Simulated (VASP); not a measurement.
# Mg16HO15 (a cell with a defect) in VASP: further runs, part 2 of 2

VASP 6.6.1. Earlier steps stand in the parts before.

## 3. Relaxation of the atoms, PBE

INCAR reads:

```
PREC = Accurate
ENCUT = 520
EDIFF = 1E-7
ISMEAR = 0
SIGMA = 0.01
LREAL = Auto
LASPH = T
NELM = 60
ALGO = Normal
ISIF = 2
LWAVE = F
LCHARG = F
GGA = PE
IBRION = 2
NSW = 100
EDIFFG = -0.03
NELECT = 124.0
```

KPOINTS reads:

```
Automatic mesh
0
Gamma
  1 1 1
  0.25 0.25 0.25
```

POSCAR reads:

```
Mg16HO15
1.0
   -4.2543812300      4.2543812300      4.2543812300
    4.2543812300     -4.2543812300      4.2543812300
    4.2543812300      4.2543812300     -4.2543812300
Mg O H
16 15 1
Direct
    0.0000000000      0.0000000000      0.0000000000
    0.0000000000      0.2500000000      0.7500000000
    0.0000000000      0.5000000000      0.5000000000
    0.0000000000      0.7500000000      0.2500000000
    0.2500000000      0.0000000000      0.7500000000
    0.2500000000      0.2500000000      0.5000000000
    0.2500000000      0.5000000000      0.2500000000
    0.2500000000      0.7500000000      0.0000000000
    0.5000000000      0.0000000000      0.5000000000
    0.5000000000      0.2500000000      0.2500000000
    0.5000000000      0.5000000000      0.0000000000
    0.5000000000      0.7500000000      0.7500000000
    0.7500000000      0.0000000000      0.2500000000
    0.7500000000      0.2500000000      0.0000000000
    0.7500000000      0.5000000000      0.7500000000
    0.7500000000      0.7500000000      0.5000000000
    0.0000000000      0.0000000000      0.5000000000
    0.0000000000      0.2500000000      0.2500000000
    0.0000000000      0.5000000000      0.0000000000
    0.0000000000      0.7500000000      0.7500000000
    0.2500000000      0.0000000000      0.2500000000
    0.2500000000      0.2500000000      0.0000000000
    0.2500000000      0.5000000000      0.7500000000
    0.2500000000      0.7500000000      0.5000000000
    0.5000000000      0.0000000000      0.0000000000
    0.5000000000      0.2500000000      0.7500000000
    0.5000000000      0.7500000000      0.2500000000
    0.7500000000      0.0000000000      0.7500000000
    0.7500000000      0.2500000000      0.5000000000
    0.7500000000      0.5000000000      0.2500000000
    0.7500000000      0.7500000000      0.0000000000
    0.5000000000      0.5000000000      0.5000000000
```

Potentials or basis: VASP PAW PBE potentials, release 64 (Mg, O, H).

Launch:

```bash
$ cat potpaw_PBE.64/Mg/POTCAR potpaw_PBE.64/O/POTCAR potpaw_PBE.64/H/POTCAR > POTCAR
$ mpirun -np 1 vasp_std > vasp.out
```

OUTCAR:

```text
PREC = Accurate
   ENCUT = 520
   EDIFF = 1E-7
   ISMEAR = 0
   LREAL = Auto
   LASPH = T
   NELM = 60
   ISIF = 2
   GGA = PE
   IBRION = 2
   NSW = 100
   EDIFFG = -0.03
   NELECT = 124.0

 ion  position               nearest neighbor table
   1  0.000  0.000  0.000-  18 2.13  20 2.13  21 2.13  22 2.13  28 2.13  31 2.13  10 3.01  13 3.01
                            14 3.01   2 3.01   4 3.01   5 3.01   6 3.01   7 3.01   8 3.01  16 3.01
   2  0.000  0.250  0.750-  17 2.13  19 2.13  22 2.13  23 2.13  28 2.13  29 2.13  11 3.01  14 3.01
                            15 3.01   1 3.01   3 3.01   5 3.01   6 3.01   7 3.01   8 3.01  13 3.01
   3  0.000  0.500  0.500-  18 2.13  20 2.13  23 2.13  24 2.13  29 2.13  30 2.13  12 3.01  15 3.01
                            16 3.01   2 3.01   4 3.01   5 3.01   6 3.01   7 3.01   8 3.01  14 3.01
   4  0.000  0.750  0.250-  17 2.13  19 2.13  21 2.13  24 2.13  30 2.13  31 2.13   9 3.01  13 3.01
                            16 3.01   1 3.01   3 3.01   5 3.01   6 3.01   7 3.01   8 3.01  15 3.01
   5  0.250  0.000  0.750-  17 2.13  20 2.13  22 2.13  24 2.13  25 2.13  26 2.13  11 3.01  12 3.01
                            14 3.01   1 3.01   2 3.01   6 3.01   8 3.01   9 3.01  10 3.01   4 3.01
   6  0.250  0.250  0.500-  17 2.13  18 2.13  21 2.13  23 2.13  26 2.13  32 2.13  11 3.01  12 3.01
                            15 3.01   2 3.01   3 3.01   5 3.01   7 3.01   9 3.01  10 3.01   1 3.01
   7  0.250  0.500  0.250-  18 2.13  19 2.13  22 2.13  24 2.13  27 2.13  32 2.13  11 3.01  12 3.01
                            16 3.01   3 3.01   4 3.01   6 3.01   8 3.01   9 3.01  10 3.01   2 3.01
   8  0.250  0.750  0.000-  19 2.13  20 2.13  21 2.13  23 2.13  25 2.13  27 2.13  11 3.01  12 3.01
                            13 3.01   1 3.01   4 3.01   5 3.01   7 3.01   9 3.01  10 3.01   3 3.01
   9  0.500  0.000  0.500-  21 2.13  24 2.13  26 2.13  27 2.13  28 2.13  29 2.13  14 3.01  15 3.01
[... 17 lines left out ...]
  19  0.000  0.500  0.000-   2 2.13   4 2.13   7 2.13   8 2.13  14 2.13  15 2.13
[... 368 lines left out ...]

 number of electron     124.0000000 magnetization

 Free energy of the ion-electron system (eV)
  ---------------------------------------------------
  ext. energy  EPLUGINS =         0.00000000
  ---------------------------------------------------
  free energy    TOTEN  =      -171.97366493 eV

  energy without entropy =     -171.95823870  energy(sigma->0) =     -171.96595181

 E-fermi :   8.5696     XC(G=0): -10.9328

 val. band max:        2.4968865278   @ k =   0.2500   0.2500   0.2500
 cond. band min:       8.5726660088   @ k =   0.2500   0.2500   0.2500
 fundamental gap:      6.0757794810
 Fermi energy:         8.5696203398

 k-point     1 :       0.2500    0.2500    0.2500
  band No.  band energies     occupation
      1     -13.7738      2.00000
      2     -13.7738      2.00000
      3     -13.7738      2.00000
      4     -13.5026      2.00000
      5     -13.0265      2.00000
      6     -13.0265      2.00000
[... 66 lines left out ...]
     73      12.2996      0.00000
     74      12.2996      0.00000
 [bands above 74 left out]

------------------------ aborting loop because EDIFF is reached ----------------------------------------

  FORCE on cell =-STRESS in cart. coord.  units (eV):
  Direction    XX          YY          ZZ          XY          YZ          ZX
  --------------------------------------------------------------------------------------
  -------------------------------------------------------------------------------------
  Total       17.7895569     17.7895569     17.7895569     -0.0000000      0.0000000     -0.0000000
  in kB       92.5351027     92.5351027     92.5351027     -0.0000000      0.0000000     -0.0000000
  external PRESSURE =      92.5351027 kB  Pullay stress =       0.0000000 kB
[... 47 lines left out ...]
  FREE ENERGIE OF THE ION-ELECTRON SYSTEM (eV)
  ---------------------------------------------------
  free  energy   TOTEN  =      -171.9736649303 eV

  energy  without entropy=     -171.9582386983  energy(sigma->0) =     -171.96595181

 reached required accuracy - stopping structural energy minimisation
```

OSZICAR:

```text
N       E                     dE             d eps       ncg     rms          rms(c)
DAV:   1     0.708575176662E+03    0.70858E+03   -0.60983E+04   158   0.143E+03
DAV:   2    -0.142999950494E+03   -0.85158E+03   -0.83821E+03   204   0.303E+02
DAV:   3    -0.196502728741E+03   -0.53503E+02   -0.53189E+02   188   0.818E+01
[... 32 lines left out ...]
DAV:   6    -0.171973675392E+03   -0.56638E-05   -0.16774E-04   173   0.524E-02    0.254E-02
DAV:   7    -0.171973664454E+03    0.10939E-04   -0.42740E-05   173   0.312E-02    0.778E-03
DAV:   8    -0.171973665018E+03   -0.56415E-06   -0.47659E-06   165   0.802E-03    0.223E-03
DAV:   9    -0.171973664973E+03    0.44202E-07   -0.12132E-06   180   0.461E-03    0.143E-03
DAV:  10    -0.171973664930E+03    0.43202E-07   -0.31819E-07   149   0.206E-03
   3 F= -.17197366E+03 E0= -.17196595E+03  d E =-.119725E+00
```

Wall time 5.4 min (1 thread of Intel Xeon 8259CL, shared host); peak memory 0.46 GiB.

Results:

```
Free energy                  : -171.9737 eV
Energy gained by relaxing    : 3.7 meV/atom
Ionic steps                  : 3
Largest force after relaxing : 0.022 eV/Å
```

Forces in eV/Å, atoms in the order of the input:
```
Mg   0.000  0.000  0.000
Mg   0.000  0.000  0.000
Mg   0.000  0.000  0.000
Mg   0.000  0.000  0.000
Mg   0.000  0.000  0.000
Mg   0.000  0.000  0.021
Mg   0.000  0.021  0.000
Mg   0.000  0.000  0.000
Mg   0.000  0.000  0.000
Mg   0.021  0.000  0.000
Mg   0.000  0.000  0.000
Mg  -0.021  0.000  0.000
Mg   0.000  0.000  0.000
Mg   0.000  0.000  0.000
Mg   0.000 -0.021  0.000
Mg   0.000  0.000 -0.021
O    0.000  0.000  0.000
O    0.000  0.015  0.015
O    0.000  0.000  0.000
O    0.000 -0.015 -0.015
O    0.015  0.000  0.015
O    0.015  0.015  0.000
O   -0.015  0.000  0.015
O   -0.015  0.015  0.000
O    0.000  0.000  0.000
O    0.000 -0.015  0.015
O    0.000  0.015 -0.015
O   -0.015  0.000 -0.015
O    0.015 -0.015  0.000
O    0.015  0.000 -0.015
O   -0.015 -0.015  0.000
H    0.000  0.000  0.000
```

Step by step:
| step | energy change (eV) | largest force (eV/Å) | pressure (GPa) |
| --- | --- | --- | --- |
| 1 | 0.0000 | 0.3983 | 9.21 |
| 2 | -0.0858 | 0.2139 | 9.20 |
| 3 | -0.1197 | 0.0219 | 9.25 |

Final structure:
```
Mg O H
1.0
    -4.25438    4.25438    4.25438
     4.25438   -4.25438    4.25438
     4.25438    4.25438   -4.25438
Mg O H
16 15 1
Direct
  0.00000 0.00000 0.00000
  0.00000 0.25000 0.75000
  0.00000 0.50000 0.50000
  0.00000 0.75000 0.25000
  0.25000 0.00000 0.75000
  0.24660 0.24660 0.50000
  0.24660 0.50000 0.24660
  0.25000 0.75000 0.00000
  0.50000 0.00000 0.50000
  0.50000 0.24660 0.24660
  0.50000 0.50000 0.00000
  0.50000 0.75340 0.75340
  0.75000 0.00000 0.25000
  0.75000 0.25000 0.00000
  0.75340 0.50000 0.75340
  0.75340 0.75340 0.50000
  0.00000 0.00000 0.50000
  0.99284 0.24642 0.24642
  0.00000 0.50000 0.00000
  0.00716 0.75358 0.75358
  0.24642 0.99284 0.24642
  0.24642 0.24642 0.99284
  0.24642 0.50000 0.75358
  0.24642 0.75358 0.50000
  0.50000 0.00000 0.00000
  0.50000 0.24642 0.75358
  0.50000 0.75358 0.24642
  0.75358 0.00716 0.75358
  0.75358 0.24642 0.50000
  0.75358 0.50000 0.24642
  0.75358 0.75358 0.00716
  0.50000 0.50000 0.50000
```

Caveat: the k points lie up to 1.04 Å⁻¹ apart; the cell carries a net charge on a neutralising background, which shifts energy and pressure; the cell is charged against a uniform background, so pressure and absolute levels hang on convention.

## 4. Relaxation of the atoms, PBE, collinear spin

INCAR reads:

```
ALGO     = Normal         # electronic algorithm
EDIFF    = 1E-6           # SCF threshold, eV
EDIFFG   = -0.03          # ionic threshold
ENCUT    = 520            # plane-wave cutoff, eV
GGA      = PE             # functional
IBRION   = 2              # ionic algorithm
ISIF     = 2              # what is computed and relaxed
ISMEAR   = 0              # smearing method
ISPIN    = 2              # spin polarisation
LASPH    = T              # aspherical terms in the spheres
LCHARG   = F              # write CHGCAR
LORBIT   = 11             # projections on sites
LREAL    = Auto         
LWAVE    = F              # write WAVECAR
MAGMOM   = 0 0 0 0 0 0.03 0.03 0 0 0 0 0.03 0 0 0 0 0.01 0.04 0.01 0.01 0 0 0.04 0.04 0.01 0 0.01 0.01 0.01 0.01 0.01 0.08 # initial moments
NELM     = 150            # most SCF steps
NSW      = 100            # ionic steps
NUPDOWN  = 1.0            # fixed moment
PREC     = Accurate       # precision mode
SIGMA    = 0.01           # smearing width, eV
```

KPOINTS is that of step 3.

POSCAR is that of step 3.

Potentials or basis: VASP PAW PBE potentials, release 64 (Mg, O, H).

Launch:

```bash
$ cat potpaw_PBE.64/Mg/POTCAR potpaw_PBE.64/O/POTCAR potpaw_PBE.64/H/POTCAR > POTCAR
$ mpirun -np 1 vasp_std > vasp.out
```

OUTCAR:

```text
EDIFF = 1E-6
   EDIFFG = -0.03
   ENCUT = 520
   GGA = PE
   IBRION = 2
   ISIF = 2
   ISMEAR = 0
   ISPIN = 2
   LASPH = T
   LORBIT = 11
   LREAL = Auto
   NELM = 150
   NSW = 100
   NUPDOWN = 1.0
   PREC = Accurate

 ion  position               nearest neighbor table
   1  0.000  0.000  0.000-  18 2.13  20 2.13  21 2.13  22 2.13  28 2.13  31 2.13  10 3.01  13 3.01
                            14 3.01   2 3.01   4 3.01   5 3.01   6 3.01   7 3.01   8 3.01  16 3.01
   2  0.000  0.250  0.750-  17 2.13  19 2.13  22 2.13  23 2.13  28 2.13  29 2.13  11 3.01  14 3.01
                            15 3.01   1 3.01   3 3.01   5 3.01   6 3.01   7 3.01   8 3.01  13 3.01
[... 924 lines left out ...]
  -------------------------------------------------------------------------------------
  Total        3.8700782      3.8932153      3.8871884     -2.2218863      2.2362495     -2.2172540
  in kB       20.1308038     20.2511551     20.2198051    -11.5574815     11.6321939    -11.5333858
  external PRESSURE =      20.2005880 kB  Pullay stress =       0.0000000 kB
[... 47 lines left out ...]
  FREE ENERGIE OF THE ION-ELECTRON SYSTEM (eV)
  ---------------------------------------------------
  free  energy   TOTEN  =      -180.9226460276 eV

  energy  without entropy=     -180.9226460276  energy(sigma->0) =     -180.92264603

 reached required accuracy - stopping structural energy minimisation

 total charge

# of ion       s       p       d       tot
------------------------------------------
    1        0.146   0.172   0.076   0.394
    2        0.147   0.172   0.076   0.395
    3        0.146   0.161   0.069   0.375
    4        0.147   0.172   0.076   0.395
    5        0.147   0.173   0.076   0.395
    6        0.155   0.167   0.069   0.391
[... 24 lines left out ...]
   31        1.542   3.536   0.000   5.078
   32        0.533   0.012   0.000   0.545
--------------------------------------------------
tot         26.106  55.839   1.163  83.108

 magnetization (x)

# of ion       s       p       d       tot
------------------------------------------
    1        0.000   0.001   0.000   0.002
    2        0.001   0.001   0.000   0.003
    3        0.005   0.001   0.000   0.007
    4        0.001   0.001   0.000   0.003
    5        0.001   0.001   0.000   0.003
    6        0.015   0.009   0.003   0.026
[... 24 lines left out ...]
   31        0.000   0.003   0.000   0.003
   32       -0.014   0.009   0.000  -0.005
--------------------------------------------------
tot          0.152   0.209   0.019   0.381
```

OSZICAR:

```text
N       E                     dE             d eps       ncg     rms          rms(c)
DAV:   1     0.706756399791E+03    0.70676E+03   -0.60135E+04   320   0.143E+03
DAV:   2    -0.149717176553E+03   -0.85647E+03   -0.84276E+03   396   0.305E+02
[... 82 lines left out ...]
DAV:   1    -0.180922400730E+03   -0.34749E-03   -0.20003E-01   328   0.185E+00    0.529E-02
DAV:   2    -0.180922702150E+03   -0.30142E-03   -0.38654E-03   368   0.246E-01    0.353E-02
DAV:   3    -0.180922661811E+03    0.40339E-04   -0.49188E-05   384   0.346E-02    0.221E-02
DAV:   4    -0.180922644198E+03    0.17613E-04   -0.76836E-05   392   0.393E-02    0.503E-03
DAV:   5    -0.180922645930E+03   -0.17319E-05   -0.16077E-05   360   0.153E-02    0.274E-03
DAV:   6    -0.180922646028E+03   -0.97865E-07   -0.88343E-07   232   0.426E-03
   8 F= -.18092265E+03 E0= -.18092265E+03  d E =-.593204E-03  mag=     1.0000
```

CONTCAR:

```text
Mg16HO15
   1.00000000000000
    -4.2543812299999999    4.2543812299999999    4.2543812299999999
     4.2543812299999999   -4.2543812299999999    4.2543812299999999
     4.2543812299999999    4.2543812299999999   -4.2543812299999999
  Mg              O               H
    16    15     1
Direct
     0.0000000050125733    0.0000000137671901    0.9999999891497520
     0.0000080565574724    0.2488275780351482    0.7511658879791663
     0.9999999928068211    0.4999999989640599    0.5000000008513353
     0.9999919463257556    0.7511724176975271    0.2488341059611240
     0.2512263562485970    0.0023829858729386    0.7511987912478945
     0.2406982206604562    0.2476925704662473    0.4999460658780207
[... 24 lines left out ...]
     0.7470461641387943    0.7470290388139614    0.9940927962562404
     0.4999998814044558    0.5000000055644418    0.5000000048547628

  0.00000000E+00  0.00000000E+00  0.00000000E+00
  0.00000000E+00  0.00000000E+00  0.00000000E+00
  0.00000000E+00  0.00000000E+00  0.00000000E+00
  0.00000000E+00  0.00000000E+00  0.00000000E+00
  0.00000000E+00  0.00000000E+00  0.00000000E+00
  0.00000000E+00  0.00000000E+00  0.00000000E+00
[... 24 lines left out ...]
  0.00000000E+00  0.00000000E+00  0.00000000E+00
  0.00000000E+00  0.00000000E+00  0.00000000E+00
```

Run time: 30 min. Hardware: 1 thread of Oxide Virtual Turin-like, shared host; peak memory 0.54 GiB.

Results:

```
Free energy                                           : -180.9226 eV
Energy gained by relaxing                             : 9.3 meV/atom
Ionic steps                                           : 8
Pressure after relaxing                               : 2.0 GPa
Largest force after relaxing                          : 0.008 eV/Å
Net moment                                            : 1.00 μB per cell
Site moments                                          : Mg +0.00, +0.01, +0.03 (each value once); O +0.01, +0.03, +0.00 (each value once); H -0.01 μB
Valence electrons inside the program's atomic spheres : Mg 0.39, 0.40, 0.38 (each value once); O 5.10, 5.09, 5.08 (each value once); H 0.55
```

Forces on the atoms (eV/Å):
```
Mg   0.000  0.000  0.000
Mg   0.000  0.004 -0.004
Mg   0.000  0.000  0.000
Mg   0.000 -0.004  0.004
Mg   0.003 -0.001  0.002
Mg   0.003 -0.001 -0.004
Mg   0.002 -0.003 -0.001
Mg   0.004  0.002 -0.001
Mg   0.000  0.000  0.000
Mg  -0.005  0.002  0.002
Mg   0.000  0.000  0.000
Mg   0.005 -0.002 -0.002
Mg  -0.003  0.001 -0.002
Mg  -0.004 -0.002  0.001
Mg  -0.002  0.003  0.001
Mg  -0.003  0.001  0.004
O    0.000  0.000  0.000
O    0.005  0.002  0.002
O    0.000  0.000  0.000
O   -0.005 -0.002 -0.002
O    0.005 -0.001  0.005
O    0.005  0.005 -0.001
O    0.002 -0.006 -0.002
O    0.000 -0.001 -0.006
O    0.000  0.000  0.000
O    0.000 -0.006  0.006
O    0.000  0.006 -0.006
O   -0.005  0.001 -0.005
O    0.000  0.001  0.006
O   -0.002  0.006  0.002
O   -0.005 -0.005  0.001
H    0.000  0.000  0.000
```

Step by step:
| step | energy change (eV) | largest force (eV/Å) | pressure (GPa) |
| --- | --- | --- | --- |
| 1 | 0.0000 | 0.8647 | 1.76 |
| 2 | -0.2262 | 0.3390 | 2.03 |
| 3 | -0.2465 | 0.3265 | 2.17 |
| 4 | -0.2855 | 0.1386 | 2.13 |
| 5 | -0.2941 | 0.1237 | 2.10 |
| 6 | -0.2978 | 0.0366 | 2.04 |
| 7 | -0.2980 | 0.0302 | 2.02 |
| 8 | -0.2986 | 0.0079 | 2.02 |

Final structure:
```yaml
crystal:
  lattice:
    - [-4.25438, 4.25438, 4.25438]
    - [4.25438, -4.25438, 4.25438]
    - [4.25438, 4.25438, -4.25438]
  atoms:
    - { symbol: Mg, position: [0.00000, 0.00000, 0.00000] }
    - { symbol: Mg, position: [0.00001, 0.24883, 0.75117] }
    - { symbol: Mg, position: [0.00000, 0.50000, 0.50000] }
    - { symbol: Mg, position: [0.99999, 0.75117, 0.24883] }
    - { symbol: Mg, position: [0.25123, 0.00238, 0.75120] }
    - { symbol: Mg, position: [0.24070, 0.24769, 0.49995] }
    - { symbol: Mg, position: [0.24068, 0.49996, 0.24769] }
    - { symbol: Mg, position: [0.25123, 0.75119, 0.00237] }
    - { symbol: Mg, position: [0.50000, 0.00000, 0.50000] }
    - { symbol: Mg, position: [0.50696, 0.24775, 0.24776] }
    - { symbol: Mg, position: [0.50000, 0.50000, 0.00000] }
    - { symbol: Mg, position: [0.49304, 0.75225, 0.75224] }
    - { symbol: Mg, position: [0.74877, 0.99762, 0.24880] }
    - { symbol: Mg, position: [0.74877, 0.24881, 0.99763] }
    - { symbol: Mg, position: [0.75932, 0.50004, 0.75231] }
    - { symbol: Mg, position: [0.75930, 0.75231, 0.50005] }
    - { symbol: O, position: [0.00000, 0.00000, 0.50000] }
    - { symbol: O, position: [0.98984, 0.24198, 0.24198] }
    - { symbol: O, position: [0.00000, 0.50000, 0.00000] }
    - { symbol: O, position: [0.01016, 0.75802, 0.75802] }
    - { symbol: O, position: [0.25296, 0.00592, 0.25297] }
    - { symbol: O, position: [0.25295, 0.25297, 0.00591] }
    - { symbol: O, position: [0.24799, 0.49999, 0.75793] }
    - { symbol: O, position: [0.24795, 0.75796, 0.49999] }
    - { symbol: O, position: [0.50000, 0.00000, 0.00000] }
    - { symbol: O, position: [0.50000, 0.25294, 0.74707] }
    - { symbol: O, position: [0.49999, 0.74706, 0.25293] }
    - { symbol: O, position: [0.74704, 0.99408, 0.74703] }
    - { symbol: O, position: [0.75205, 0.24204, 0.50001] }
    - { symbol: O, position: [0.75201, 0.50001, 0.24207] }
    - { symbol: O, position: [0.74705, 0.74703, 0.99409] }
    - { symbol: H, position: [0.50000, 0.50000, 0.50000] }
```

Caveat: the k points lie up to 1.04 Å⁻¹ apart; the total moment is fixed, so each spin has its own Fermi level.
